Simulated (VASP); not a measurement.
Wanted: the native input for a VASP 6.6.1 run.

* Task: single point
* Functional: PBEsol
* Potentials or basis: VASP PAW PBE potentials, release 64 (Ni, Rh_pv)
* Cutoff: 520 eV
* k mesh: 15 × 15 × 15
* Occupations: fermi-dirac, width 0.05 eV
* Spin: collinear spin, ferromagnetic start
* Starting moments: [0.55, 0.23] μB
* Fixed moment: 0.78 μB
* Dipole correction: no
* Further INCAR settings: ALGO = Normal; EDIFF = 1e-06; NBANDS = 24

The structure of NiRh lies in POSCAR:

```
NiRh
1.0
    1.3141283400      0.7587123509      4.1117064147
   -1.3141283400      0.7587123509      4.1117064147
    0.0000000000     -1.5174247017      4.1117064147
Ni Rh
1 1
Direct
    0.0000000000      0.0000000000      0.0000000000
    0.5000000000      0.5000000000      0.5000000000
```

These files were run (other wordings do the same):

INCAR

```
SYSTEM = NiRh
ALGO = Normal
EDIFF = 1E-6
ENCUT = 520
GGA = PS
ISIF = 2
ISMEAR = -1
ISPIN = 2
LASPH = .TRUE.
LCHARG = .FALSE.
LMAXMIX = 4
LORBIT = 11
LREAL = .FALSE.
LWAVE = .FALSE.
MAGMOM = 0.55 0.23
NBANDS = 24
NELM = 150
NUPDOWN = 0.78
PREC = Accurate
SIGMA = 0.05
```

KPOINTS

```
k-points
0
G
  15 15 15
  0 0 0
```

Potentials or basis: VASP PAW PBE potentials, release 64 (Ni, Rh_pv).

Launch:

```bash
$ cat potpaw_PBE.64/Ni/POTCAR potpaw_PBE.64/Rh_pv/POTCAR > POTCAR
$ mpirun -np 1 vasp_std > vasp.out
```

It gave:

The pressure is -2.3 GPa, the net moment is 0.78 μB per cell and the site moments are Ni +0.53; Rh +0.26 μB. The valence electrons inside the program's atomic spheres are Ni 9.26; Rh 13.86.

Caveat: the PAW data sets were made with another functional, which shifts forces and pressure a little; the total moment is fixed, so each spin has its own Fermi level and the state may be an excited one.

Run time: 30 min on 1 thread of Intel Xeon 8259CL, with other jobs on the host, peak memory 0.49 GiB.
